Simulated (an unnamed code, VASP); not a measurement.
# GaP in two plane-wave programs

Wanted: the spread between two codes on one cell, functional and k mesh. The structure shown is the start of the unnamed-code relaxation below; VASP solves that cell, so the two are compared at the walk's first step.

Calculated with the unnamed code; plane waves, with VASP 6.6.1 beside it; PBE.

## Step 1: Starting point

The structure is trigonal, space group R3m (No. 160). The conventional cell has a = 3.738 Å, b = 3.738 Å, c = 9.665 Å, α = 90.00°, β = 90.00°, γ = 120.00°. Nearest to P lie 4 Ga at 2.32 to 2.38 Å. Ga has 4 P at 2.32 to 2.38 Å nearest. Farther neighbours are not listed.

Structure file:

```cif
data_structure
_symmetry_space_group_name_H-M 'R3m:H'
_symmetry_Int_Tables_number 160
_cell_length_a 3.7380
_cell_length_b 3.7380
_cell_length_c 9.6646
_cell_angle_alpha 90.000
_cell_angle_beta 90.000
_cell_angle_gamma 120.000
_cell_volume 116.94
loop_
_atom_site_label
_atom_site_type_symbol
_atom_site_symmetry_multiplicity
_atom_site_Wyckoff_symbol
_atom_site_fract_x
_atom_site_fract_y
_atom_site_fract_z
_atom_site_occupancy
P1 P 3 a 0.00000 0.00000 0.24795 1
Ga1 Ga 3 a 0.00000 0.00000 0.00205 1
```

## Step 2: unnamed code: relaxation, PBE

The unnamed code runs on its PAW soft_1 files.

The two programs are compared at the cell with which this relaxation starts, whose forces are those of its first step.

Input file input.yaml:

```yaml
crystal:
  lattice:
    - [0.0978614797, 2.7409910142, 2.7409910142]
    - [2.7409910142, 0.0978614797, 2.7409910142]
    - [2.7409910142, 2.7409910142, 0.0978614797]
  atoms:
    - { symbol: P, position: [0.7520455368, 0.7520455368, 0.7520455368] }
    - { symbol: Ga, position: [-0.0020455368, -0.0020455368, -0.0020455368] }
  conventional_axes: [[-1, 1, 0], [0, -1, 1], [1, 1, 1]]
kpoints:
  mp_grid: { grid: [12, 12, 12] }
hamiltonian:
  xc: pbe
  pseudopotentials: { kind: paw, paw: { folder: soft_1 } }
scf:
  occupations: { method: fixed }
output:
  forces: true
  stress: true
  eigenvalues: true
relax:
  adjacent_minimum: "off"
  f_tol: 0.001
  max_steps: 60
  cell: { stress_tol: 0.01, fix: [a, b, gamma] }
```

On the command line:

```console
$ dft run input.yaml --threads 4 --pin off --max-ram 10240MiB --backend cpu --events-out ev --progress --plain --runs-dir out
```

Numbers of over 12 decimals in the logs are rounded to 6 here.

Log:

```text
Engine: dft, aarch64-unknown-linux-gnu
Pseudopotentials: kind: paw
Pseudopotential: P, paw, valence charge 5, recommended cutoff 420 eV (normal), soft_1/P.paw
Pseudopotential: Ga, paw, valence charge 13, recommended cutoff 420 eV (normal), soft_1/Ga.paw
Functional definition: PBE
  parameter kappa = 0.804
  parameter beta = 0.066725
  exchange = pbe_x(kappa = kappa, mu = beta*pi^2/3)
  correlation = pbe_c(beta = beta)
Crystal: 2 atoms, lattice volume = 38.982 Å³
Basis set: ecut = 420 eV, 761 PW (Γ), exchange–correlation on 54×54×54 points (8 copies of the dense FFT grid, shifted against one another)
Bands: 13, of which v1, the nominal top of the filled ones, is band 9 counted from 1 (8 counted from 0)
Symmetry: 6 space group operations
Space group: R3m (ITA 160), of the structure as read, at distance tolerance 3.4e-5 Å
k-points: 189 of 1728 (time reversal used)
Non-local potential: P, projectors of the file, l = 0: 2, l = 1: 2, l = 2: 1
Non-local potential: Ga, projectors of the file, l = 0: 2, l = 1: 2, l = 2: 3, l = 3: 1
PAW form: soft (Blöchl's): semilocal exchange-correlation on the pseudo side does not see the compensation charge
PAW one-centre angular grid: P, 110 points (default); XC on 64 Gauss nodes
PAW one-centre angular grid: Ga, 590 points (default); XC on 64 Gauss nodes
Initial density: superposition of atomic densities (chi_scale 0.1, normalization cell, long waves kept (reshape's long-wave potential 0.00 eV rms))
Initial wavefunctions: pseudopotential atomic-orbital guess
Functional: x = pbe(κ = 0.804, μ = 0.219515), c = pbe(β = 0.066725)
SCF iter   1: F=—  HF=-4539.644337 eV  |F-HF|=—  |Δ(HF+E_count)|=         —  Δρ=4.79e-2  dr2=7.38e-1  ethr=3.10e-3  ⟨swp⟩=5.0  Hψ=13242  notcnv=0  defer=367
preconditioner: auto → none  [insulator: Δε(μ)=1.673 eV  Ē_g=15.491 eV  n_scr=14 (ndim 8)  ℏωp=25.2 eV  f_vac=0.000  ε∞_Penn≈3.7]
SCF iter   2: F=—  HF=-4539.486868 eV  |F-HF|=—  |Δ(HF+E_count)|=   1.57e-1  Δρ=2.21e-2  dr2=1.02e-1  ethr=3.10e-3  ⟨swp⟩=2.1  Hψ=4668  notcnv=0  defer=342
SCF iter   3: F=—  HF=-4539.483789 eV  |F-HF|=—  |Δ(HF+E_count)|=   3.08e-3  Δρ=5.70e-3  dr2=1.14e-2  ethr=5.67e-4  ⟨swp⟩=3.0  Hψ=4546  notcnv=0  defer=369
SCF iter   4: F=—  HF=-4539.481081 eV  |F-HF|=—  |Δ(HF+E_count)|=   2.71e-3  Δρ=2.39e-3  dr2=9.24e-4  ethr=6.31e-5  ⟨swp⟩=2.5  Hψ=4643  notcnv=0  defer=373
SCF iter   5: F=—  HF=-4539.480633 eV  |F-HF|=—  |Δ(HF+E_count)|=   4.48e-4  Δρ=4.58e-4  dr2=3.26e-5  ethr=5.14e-6  ⟨swp⟩=2.0  Hψ=4541  notcnv=0  defer=373
SCF iter   6: F=—  HF=-4539.480652 eV  |F-HF|=—  |Δ(HF+E_count)|=   1.92e-5  Δρ=4.97e-5  dr2=6.33e-7  ethr=1.81e-7  ⟨swp⟩=2.1  Hψ=3111  notcnv=0  defer=230
SCF iter   7: F=-4539.480652 eV  HF=-4539.480652 eV  |F-HF|=1.62e-8  |Δ(HF+E_count)|=   4.05e-7  Δρ=9.96e-6  dr2=2.52e-8  ethr=5.56e-10  ⟨swp⟩=8.9  Hψ=16096  notcnv=0
SCF 1 converged in 7 iterations: F = -4539.480652 eV  dr2 = 2.52e-8
  greatest PAW one-centre occupation: 0.994 electrons in one spin orbital (limit 2), on the Ga atom at site 1 (counted from 0), in its partial waves of l = 2
relax step   1: F+E_penalty+E_count = -4539.48065248 eV  Δ(F+E_penalty+E_count) = +0.000e0 eV  max|allowed force component| = 6.905e-2 eV/Å  Δτ_max = 0.0000 Å  P = +6.208 GPa  Ω = 38.982 Å³  fix = [a, b, gamma]  reactions: a +9.025, b +9.025 GPa  (7 SCF iters, dr2 threshold 1.00e-7 eV, accepted)
[...]
relax step   2: F+E_penalty+E_count = -4539.48176772 eV  Δ(F+E_penalty+E_count) = -1.115e-3 eV  max|allowed force component| = 2.248e-2 eV/Å  Δτ_max = 0.0054 Å  P = +5.711 GPa  Ω = 39.153 Å³  energy of the carried Pulay correction = -3.009e-5 eV  fix = [a, b, gamma]  reactions: a +8.590, b +8.590 GPa  (4 SCF iters, dr2 threshold 2.00e-7 eV, accepted)
[...]
relax step   3: F+E_penalty+E_count = -4539.48183988 eV  Δ(F+E_penalty+E_count) = -7.216e-5 eV  max|allowed force component| = 2.431e-3 eV/Å  Δτ_max = 0.0019 Å  P = +5.639 GPa  Ω = 39.172 Å³  energy of the carried Pulay correction = -3.343e-5 eV  fix = [a, b, gamma]  reactions: a +8.481, b +8.481 GPa  (4 SCF iters, dr2 threshold 3.16e-8 eV, accepted)
[...]
relax step   4: F+E_penalty+E_count = -4539.48184267 eV  Δ(F+E_penalty+E_count) = -2.794e-6 eV  max|allowed force component| = 5.572e-5 eV/Å  Δτ_max = 0.0001 Å  P = +5.653 GPa  Ω = 39.166 Å³  energy of the carried Pulay correction = -3.228e-5 eV  fix = [a, b, gamma]  reactions: a +8.480, b +8.480 GPa  (3 SCF iters, dr2 threshold 5.28e-9 eV, accepted)
[...]
relax step   5: F+E_penalty+E_count = -4539.48187361 eV  Δ(F+E_penalty+E_count) = -3.094e-5 eV  max|allowed force component| = 6.632e-5 eV/Å  Δτ_max = 0.0000 Å  P = +5.653 GPa  Ω = 39.166 Å³  fix = [a, b, gamma]  reactions: a +8.480, b +8.480 GPa  stress off target by 2.09e-3 GPa on what of the cell is left free  SCF on the basis re-selected at this cell (its energy is not comparable with the rows above)  (7 SCF iters)
basis re-selected at this cell: Δ(F+E_penalty+E_count) = -3.094e-5 eV, ΔP = -0.000 GPa vs the last step (what re-selecting the basis moved, of the pressure what is left beyond the Pulay correction that the steps carried, after the strain that the cell walked since its last selection, with what the two solves' SCF thresholds leave and, on support functions, any second-order correction that the steps lacked; it is no m [...]
SCF converged after 7 iterations
Free energy (F): -4539.481874 eV
Harris-Foulkes:  -4539.481874 eV  (|F-HF|=9.09e-13)
Internal energy: -4539.481874 eV  (E = F + TS)
E sigma→0 (E₀):  -4539.481874 eV
Fermi energy:    7.683476 eV
--- Per-component energies (eV) ---
  E_band       = -52.209750
  E_kinetic    = 181.915381
  E_local      = -1653.619221  (includes V_loc(G=0)·N_el)
  E_nonlocal   = -59.952127
  E_hartree    = 1006.494512
  E_xc         = -136.881773
  E_vxc        = -117.875691  (∫ρ·V_xc dr)
  E_paw        = -2550.219157  (= ΣΔE_a)
  E_vpaw       = -415.666907  (= ΣTr[D̂ρ^β])
  E_aug_tail   = -0.000214  (compensation charges beyond the density's cutoff)
  E_ewald      = -1327.219274
  E_smearing   = -0.000000  (= −TS)
  E_closure    = -0.000000  (closes the sum)
  Σ components = -4539.481874   (vs F -4539.481874, Δ=0.00e0)
--- Forces (eV/Å), atoms counted from 1 ---
  atom   1  P      0.00006634     0.00006634     0.00006634
  atom   2  Ga    -0.00006630    -0.00006630    -0.00006630
  max |Σ_I F_I| component: 4.04e-8 eV/Å
--- Stress (GPa, compression-positive) ---
        5.652805      -2.827449      -2.827449
       -2.827449       5.652805      -2.827449
       -2.827449      -2.827449       5.652805
  P = ⅓ Tr σ = 5.6528 GPa (56.528 kbar)
--- Band table (eV; the first three rows and the last of 189) ---
  k-point 0: bands = [... 5 lower, -5.2445, 7.1294, 7.6835, 7.6835, 9.3364, 11.2083, 11.6257, 11.6257]
  k-point 1: bands = [... 5 lower, -5.1462, 6.6830, 7.1352, 7.5540, 9.6946, 11.4219, 11.8023, 11.8607]
  k-point 2: bands = [... 5 lower, -4.8586, 5.2192, 6.8187, 7.2513, 9.7952, 11.6508, 12.1710, 12.9083]
  k-point 188: bands = [... 5 lower, -3.3258, 0.5410, 6.6494, 6.6494, 9.8939, 12.5139, 12.5139, 16.0726]
--- Relaxed structure (4 steps of the walk, 4 accepted, 1 SCFs on fresh bases) ---
  F+E_penalty+E_count = -4539.48187361 eV   max|allowed force component| = 6.632e-5 eV/Å   (the final SCF, on the basis selected at the relaxed cell)
  cell:  # Å, volume = 39.1658 Å³
    - [0.106654, 2.749784, 2.749784]
    - [2.749784, 0.106654, 2.749784]
    - [2.749784, 2.749784, 0.106654]
  atoms:
    - { symbol: P, position: [0.752814, 0.752814, 0.752814] }
    - { symbol: Ga, position: [-0.0028136, -0.0028136, -0.0028136] }
```

The job ended after 16 s (4 threads of Arm Neoverse V1, shared host; peak memory 0.44 GiB).

Reading the cycles: dr2 is the Hartree energy of the density residual (eV), the measure of convergence; HF is the Harris–Foulkes estimate of the energy, which meets the free energy F at convergence.

## Step 3: VASP: single point, PBE, start cell, pair 1

The same cell, functional and mesh now go to VASP, with its own data sets.

Lines of VASP's logs that name or quote its potential files are left out.

Input file INCAR:

```
SYSTEM = GaP
PREC = Accurate
ENCUT = 400
EDIFF = 1E-06
NELM = 120
ISMEAR = 0
SIGMA = 0.01
LREAL = .FALSE.
ALGO = Normal
GGA = PE
NBANDS = 15
LORBIT = 11
LWAVE = .FALSE.
LCHARG = .FALSE.
ISIF = 2
LASPH = .TRUE.
GGA_COMPAT = .FALSE.
EFERMI = MIDGAP
KPAR = 2
```

Input file POSCAR:

```
GaP
1.0
    0.0978610000      2.7409910000      2.7409910000
    2.7409910000      0.0978610000      2.7409910000
    2.7409910000      2.7409910000      0.0978610000
P Ga
1 1
Direct
    0.7520455325      0.7520455325      0.7520455325
    0.9979544227      0.9979544227      0.9979544227
```

Input file KPOINTS:

```
Automatic mesh
0
Gamma
12 12 12
0 0 0
```

The projector-augmented-wave data sets are P and Ga_d (PBE family, release 64).

On the command line:

```console
$ mpirun -np 2 vasp_std
```

Log:

```text
[banner, memory and clock lines left out]
running    2 mpi-ranks, on    1 nodes
 distrk:  each k-point on    1 cores,    2 groups
 distr:  one band on    1 cores,    1 groups

 POSCAR found type information on POSCAR P Ga
 POSCAR found :  2 types and       2 ions
 LDA part: xc-table for (Slater+PW92), standard interpolation
 POSCAR, INCAR and KPOINTS ok, starting setup
 FFT: planning ... GRIDC
 FFT: planning ... GRID_SOFT
 FFT: planning ... GRID
 WAVECAR not read
 entering main loop
       N       E                     dE             d eps       ncg     rms          rms(c)
DAV:   1     0.718823920170E+02    0.71882E+02   -0.79902E+03  5813   0.151E+03
DAV:   2    -0.408327032779E+01   -0.75966E+02   -0.72894E+02  6433   0.279E+02
DAV:   3    -0.924769407155E+01   -0.51644E+01   -0.51473E+01  7084   0.624E+01
DAV:   4    -0.932812349023E+01   -0.80429E-01   -0.80411E-01  7089   0.846E+00
DAV:   5    -0.932967671152E+01   -0.15532E-02   -0.15530E-02  7360   0.100E+00    0.444E+00
DAV:   6    -0.907334663165E+01    0.25633E+00   -0.40794E-01  8713   0.117E+01    0.295E+00
DAV:   7    -0.904237627297E+01    0.30970E-01   -0.11210E-01  7459   0.238E+00    0.116E+00
DAV:   8    -0.904267695454E+01   -0.30068E-03   -0.15087E-02  7050   0.155E+00    0.229E-01
DAV:   9    -0.904306120262E+01   -0.38425E-03   -0.14510E-03  7326   0.536E-01    0.836E-02
DAV:  10    -0.904311662850E+01   -0.55426E-04   -0.11965E-04  8909   0.126E-01    0.364E-02
DAV:  11    -0.904318087433E+01   -0.64246E-04   -0.77435E-05  6629   0.770E-02    0.624E-03
DAV:  12    -0.904318123666E+01   -0.36233E-06   -0.40612E-06  7196   0.260E-02
   1 F= -.90431812E+01 E0= -.90431812E+01  d E =0.000000E+00
```

OUTCAR, selected parts (step 3):

```text
ion  position               nearest neighbor table
   1  0.752  0.752  0.752-   2 2.32   2 2.32   2 2.32   2 2.38
   2  0.998  0.998  0.998-   1 2.32   1 2.32   1 2.32   1 2.38

  LATTYP: Found a trigonal (rhomboedric) cell.
 ALAT       =     3.8775817334
 COS(alpha) =     0.5353615709

 Subroutine GETGRP returns: Found  6 space group operations
 (whereof  6 operations were pure point group operations)

The static configuration has the point symmetry C_3v.

 Found    189 irreducible k-points:

   k-points           NKPTS =    189   k-points in BZ     NKDIM =    189   number of bands    NBANDS=     15

   dimension x,y,z NGX =    28 NGY =   28 NGZ =   28
   dimension x,y,z NGXF=    56 NGYF=   56 NGZF=   56

   ENCUT  =  400.0 eV  29.40 Ry    5.42 a.u.   6.32  6.32  6.32*2*pi/ulx,y,z

   NELECT =      18.0000    total number of electrons

 k-points in reciprocal lattice and weights: Automatic mesh
   0.00000000  0.00000000  0.00000000       0.001
   0.08333333  0.00000000  0.00000000       0.003
   0.16666667 -0.00000000 -0.00000000       0.003
   0.25000000  0.00000000  0.00000000       0.003
   0.33333333  0.00000000 -0.00000000       0.003
   0.41666667  0.00000000  0.00000000       0.003
   0.50000000  0.00000000  0.00000000       0.002
   0.08333333  0.08333333  0.00000000       0.003
   0.16666667  0.08333333 -0.00000000       0.007
[...]
-0.41666667  0.50000000  0.41666667       0.003
   0.50000000  0.50000000  0.50000000       0.001

 average (electrostatic) potential at core
       1 -83.0368       2 -65.0379

 E-fermi :   5.8077

 k-point     1 :       0.0000    0.0000    0.0000
  band No.  band energies     occupation
    ...
      5      -9.4626      2.00000
      6      -7.7358      2.00000
      7       4.7445      2.00000
      8       5.1968      2.00000
      9       5.1968      2.00000
     10       6.9578      0.00000
     11       8.7344      0.00000
     12       9.1637      0.00000
     13       9.1637      0.00000
     14      14.0610      0.00000
    ...

 k-point     2 :       0.0833    0.0000    0.0000
  band No.  band energies     occupation
    ...
      5      -9.4626      2.00000
      6      -7.6373      2.00000
      7       4.2345      2.00000
      8       4.7121      2.00000
      9       5.0666      2.00000
     10       7.3112      0.00000
     11       8.9625      0.00000
     12       9.3452      0.00000
     13       9.3916      0.00000
     14      14.3744      0.00000
    ...

 k-point     3 :       0.1667   -0.0000   -0.0000
  band No.  band energies     occupation
    ...
      5      -9.4617      2.00000
      6      -7.3488      2.00000
      7       2.7439      2.00000
      8       4.4129      2.00000
      9       4.7625      2.00000
     10       7.3934      0.00000
     11       9.2129      0.00000
     12       9.7281      0.00000
     13      10.4482      0.00000
     14      13.8388      0.00000
    ...

  Total        1.4381460      1.4381460      1.4381460     -0.6828188     -0.6828188     -0.6828188
  in kB       59.1091242     59.1091242     59.1091242    -28.0644830    -28.0644830    -28.0644830
  external PRESSURE =      59.1091242 kB  Pullay stress =       0.0000000 kB

  energy-cutoff  :      400.00
  volume of cell :       38.98
      direct lattice vectors                 reciprocal lattice vectors
     0.097861000  2.740991000  2.740991000    -0.192487374  0.185851943  0.185851943
     2.740991000  0.097861000  2.740991000     0.185851943 -0.192487374  0.185851943
     2.740991000  2.740991000  0.097861000     0.185851943  0.185851943 -0.192487374

 POSITION                                       TOTAL-FORCE (eV/Angst)
 -----------------------------------------------------------------------------------
      4.19630      4.19630      4.19630         0.065319      0.065319      0.065319
      5.56843      5.56843      5.56843        -0.065319     -0.065319     -0.065319
 -----------------------------------------------------------------------------------
    total drift:                               -0.000229     -0.000229     -0.000229

  FREE ENERGIE OF THE ION-ELECTRON SYSTEM (eV)
  ---------------------------------------------------
  free  energy   TOTEN  =        -9.0431812367 eV

  energy  without entropy=       -9.0431812367  energy(sigma->0) =       -9.04318124

 total charge
# of ion       s       p       d       tot
------------------------------------------
    1        1.020   1.547   0.000   2.567
    2        0.866   0.889  10.021  11.776
--------------------------------------------------
tot          1.885   2.436  10.021  14.342

[... 3 further parts left out ...]
```

The run ends at a pressure of 5.91 GPa, with forces up to 0.11 eV/Å.

## Step 4: Side by side

Known differences besides the potentials themselves: fixed occupations in the unnamed code, narrow Gaussian smearing in VASP; the cutoff is 420 eV in the unnamed code and 400 eV in VASP. Total energies have different zeros and are not compared.

Forces (eV/Å; atoms numbered as in POSCAR):

```
atom         unnamed x, y, z            VASP x, y, z
  P1     0.069, 0.069, 0.069     0.065, 0.065, 0.065
 Ga2  -0.069, -0.069, -0.069  -0.065, -0.065, -0.065
```

The forces differ by 3.7 meV/Å r.m.s., which is 5.7 % of the r.m.s. force of 0.065 eV/Å (both taken over all components).

## Step 5: unnamed code: relaxation, PBE

The two programs are compared at the cell with which this relaxation starts, whose forces are those of its first step. The cell compared in this pair holds 39.62 Å³, against 38.98 Å³ for the pair before.

The structure compared here is the start of the unnamed-code relaxation; VASP solves that cell, so the two are compared at the walk's first step.

input.yaml, the sections that differ from step 2:

```yaml
crystal:
  lattice:
    - [0.071053666, 2.7417157998, 2.7417157998]
    - [2.7417157998, 0.071053666, 2.7417157998]
    - [2.7417157998, 2.7417157998, 0.071053666]
  atoms:
    - { symbol: P, position: [0.7513197632, 0.7513197632, 0.7513197632] }
    - { symbol: Ga, position: [-0.0013197632, -0.0013197632, -0.0013197632] }
  conventional_axes: [[-1, 1, 0], [0, -1, 1], [1, 1, 1]]
# kpoints, hamiltonian, scf, output, relax: as in step 2
```

On the command line:

```console
$ dft run input.yaml --threads 4 --pin off --max-ram 10240MiB --backend cpu --events-out ev --progress --plain --runs-dir out
```

Log:

```text
[...]
Crystal: 2 atoms, lattice volume = 39.617 Å³
Basis set: ecut = 420 eV, 773 PW (Γ), exchange–correlation on 54×54×54 points (8 copies of the dense FFT grid, shifted against one another)
Bands: 13, of which v1, the nominal top of the filled ones, is band 9 counted from 1 (8 counted from 0)
Symmetry: 6 space group operations
[...]
k-points: 189 of 1728 (time reversal used)
[...]
k-point 188: bands = [... 5 lower, -3.3985, 0.4674, 6.3747, 6.3747, 9.4686, 12.2249, 12.2249, 15.7797]
--- Relaxed structure (4 steps of the walk, 4 accepted, 1 SCFs on fresh bases) ---
[...]
cell:  # Å, volume = 39.7979 Å³
    - [0.079506, 2.750169, 2.750169]
    - [2.750169, 0.079506, 2.750169]
    - [2.750169, 2.750169, 0.079506]
  atoms:
    - { symbol: P, position: [0.752046, 0.752046, 0.752046] }
    - { symbol: Ga, position: [-0.00204554, -0.00204554, -0.00204554] }
[key lines of the parts left out:]
SCF converged after 7 iterations
Free energy (F): -4539.519149 eV
Fermi energy:    7.418031 eV
P = ⅓ Tr σ = 4.0948 GPa (40.948 kbar)
```

Elapsed: 15 s, on 4 threads of Arm Neoverse V1, shared host; peak memory 0.44 GiB.

(Part 1 of 2 ends here.)

[Lines on the potential files, build, host, timing and source positions are cut from VASP's logs without a mark.]

[Logs are printed without paths, hosts, clocks, repeated set-up lines and the standing remarks that a program may print on its own settings, such as how far it seeks lower states.]

[Hosts, paths, dates, database ids (printed as entryN), source tags and the programs' standing remarks are cut or masked in the printed files.]

[VASP runs that did not converge can be left out without a line of their own.]
